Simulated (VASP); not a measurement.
# A slab model of a single sheet of CdI2, part 2 of 2

Aim: model a single sheet of CdI2 by a slab and find how far its highest filled level lies below the vacuum.

VASP 6.6.1; PBEsol; plane waves and PAW (I, Cd).

So far. Step 2 (Relaxing the slab): The run ended after 5 ionic steps, 0.023 eV below its first step, once the forces on the free atoms met EDIFFG = -0.03. Step 3 (Vacuum level and density of states): The vacuum level lies 6.48 eV above the highest filled level at the upper face; both faces agree, as the slab has next to no dipole.

### Step 5. Tunnelling image, empty states within 1 eV

INCAR reads:

```
SYSTEM = CdI2
PREC = Normal
ENCUT = 300
EDIFF = 1E-05
NELM = 120
ISMEAR = 0
SIGMA = 0.05
LREAL = .FALSE.
ALGO = Fast
GGA = PS
NBANDS = 26
LWAVE = .FALSE.
LCHARG = .FALSE.
ISTART = 1
LPARD = .TRUE.
NBMOD = -2
EINT = -1.046 -0.026
LSEPB = .FALSE.
LSEPK = .FALSE.
```

POSCAR reads:

```
CdI2
1.0
    4.3463284610      0.0000000000      0.0000000000
   -2.1731642310      3.7640308610      0.0000000000
    0.0000000000      0.0000000000     18.4438929012
I Cd
2 1
Direct
    0.3333333330      0.6666666670      0.5895768949
    0.6666666670      0.3333333330      0.4104000062
    0.0000000000      0.0000000000      0.5000037559
```

KPOINTS reads:

```
Automatic mesh
0
Gamma
6 6 1
0 0 0
```

PAW data sets: I and Cd (PBE family, release 64).

The WAVECAR or CHGCAR of an earlier step is read.

On the command line:

```sh
$ mpirun -np 2 vasp_std
```

Wall time 1.6 s (2 MPI ranks of AMD EPYC 7R43, shared host); 2.1 s of CPU time.

Local density of states in the window along a and b. Constant height, 2.5 Å above the top atom.

Ten even steps from '_' (3.15 × 1e-4 e/Å³) to '@' (6.41 × 1e-4 e/Å³), each cell a mean:
```
________....::----==++****####%%%%%%%%%%######**++++==--::::....________
____....::::--==++****####%%%%@@@@@@@@%%%%%%##****++==--::::....________
__....::--==++++**##%%%%@@@@@@@@@@@@@@@@%%%%##****++==--::::....________
..::----==++**####%%@@@@@@@@@@@@@@@@@@@@%%%%####**++==--::::......__....
::--==++****##%%%%@@@@@@@@@@@@@@@@@@@@@@%%%%####**++==--::::..........::
--==++**##%%%%@@@@@@@@@@@@@@@@@@@@@@@@@@%%%%##****++==--::::......::::--
==++**##%%%%@@@@@@@@@@@@@@@@@@@@@@@@@@@@%%%%##**++====--::::::::::::--==
++**##%%%%@@@@@@@@@@@@@@@@@@@@@@@@@@@@@@%%####**++==----::::::::::--==++
**##%%%%@@@@@@@@@@@@@@@@@@@@@@@@@@@@@@%%%%##**++==----::::::::::--====++
##%%%%@@@@@@@@@@@@@@@@@@@@@@@@@@@@@@%%####**++==----::::::::::----==++**
##%%%%@@@@@@@@@@@@@@@@@@@@@@@@@@%%%%####**++==----::::::::::::--==++++**
####%%%%%%@@@@@@@@@@@@@@@@%%%%%%####**++====--::::::....::::----==++++**
**####%%%%%%%%%%%%%%%%%%%%####****++++==----::::........::::----==++++**
******##################******++++==----::::............::::----====++++
++++++++++******++++++++++======----::::::..............::::::----====++
========================--------::::::::................::::::--------==
------------------------::::::::::::::::::........::::::::::::::::::----
::::::::::::::::::::::::::::::::::::::::::::::::::::::::::::::::::::::::
......................::::::::::--------------------::::::::::..........
______________......::::::------==================------::::........____
______________....::::----====++++++++**++++++++====----::::....________
__________....::::----==++++******########****++++====--::::....________
```
Columns: along a (fractional) from 0 to 0.972; rows upwards: along b (fractional) from 0 to 0.972.

Partial charge density in the ca plane at fractional y = 0.000, with atoms of Cd within 0.2 Å of it. It is the smooth field of the valence electrons, not physical close to the nuclei.

Ten even steps from '0' (-9.75 × 1e-2 Å⁻³) to '9' (8.23 × 1e-2 Å⁻³), each cell a mean:
```
55555555555555555568953897555555555555555555
55555555555555555567999986555555555555555555
55555555555555555556788765555555555555555555
55555555555555556666566656666555555555555555
55555555555555566776555566776555555555555555
55555555555555566776555556766555555555555555
55555555555555556665677665665555555555555555
55555555555555555556899976555555555555555555
55555555555555555568987997555555555555555555
55555555555555555569920697655555555555555555
```
Columns run along c (18.4 Å), rows up along a (4.3 Å). Atoms in or near the plane, at fractional coordinates: Cd at (0.50, 0.00).

Shared out to the nearest atoms, the partial charge density (by size) has 54 % on I; its largest share on one atom is 46 % (Cd3), and it takes 3 of the 3 atoms to pass 80 %.

Between its 5th and 95th percentile the partial density varies by a factor of 1.9, which sets the contrast of the image.

### Step 6. Derived quantities

This step: slab, PBEsol; plane waves and PAW (VASP 6.6.1).

Derived from the runs above.

This step gave:

| Quantity | Value |
| --- | --- |
| ionisation potential at the upper face | 6.481 eV |

### Step 7. Results

| Quantity | Value |
| --- | --- |
| ionisation potential of the clean slab | 6.48 eV |

In words: The ionisation potential is 6.48 eV at both faces. The atom that ends on top (I) moved inwards by 0.07 Å, counted from the mean of all atoms. Semilocal band edges put the ionisation potential too low and the gap too small. Spin-orbit coupling is left out, which matters for the heavy elements here. The cell in the plane was kept as given and was not relaxed here. The slab has a gap, so the level below the vacuum is counted from the highest filled level.

[Lines on the potential files, build, host, timing and source positions are cut from VASP's logs without a mark.]

[Logs are printed without paths, hosts, clocks, repeated set-up lines and the standing remarks that a program may print on its own settings, such as how far it seeks lower states.]

[Hosts, paths, dates, database ids (printed as entryN), source tags and the programs' standing remarks are cut or masked in the printed files.]

[Runs that stopped without an error message from VASP are left out.]

[In band tables of VASP the shares of atoms and orbitals are scaled to a sum of 1 inside the atoms' spheres.]
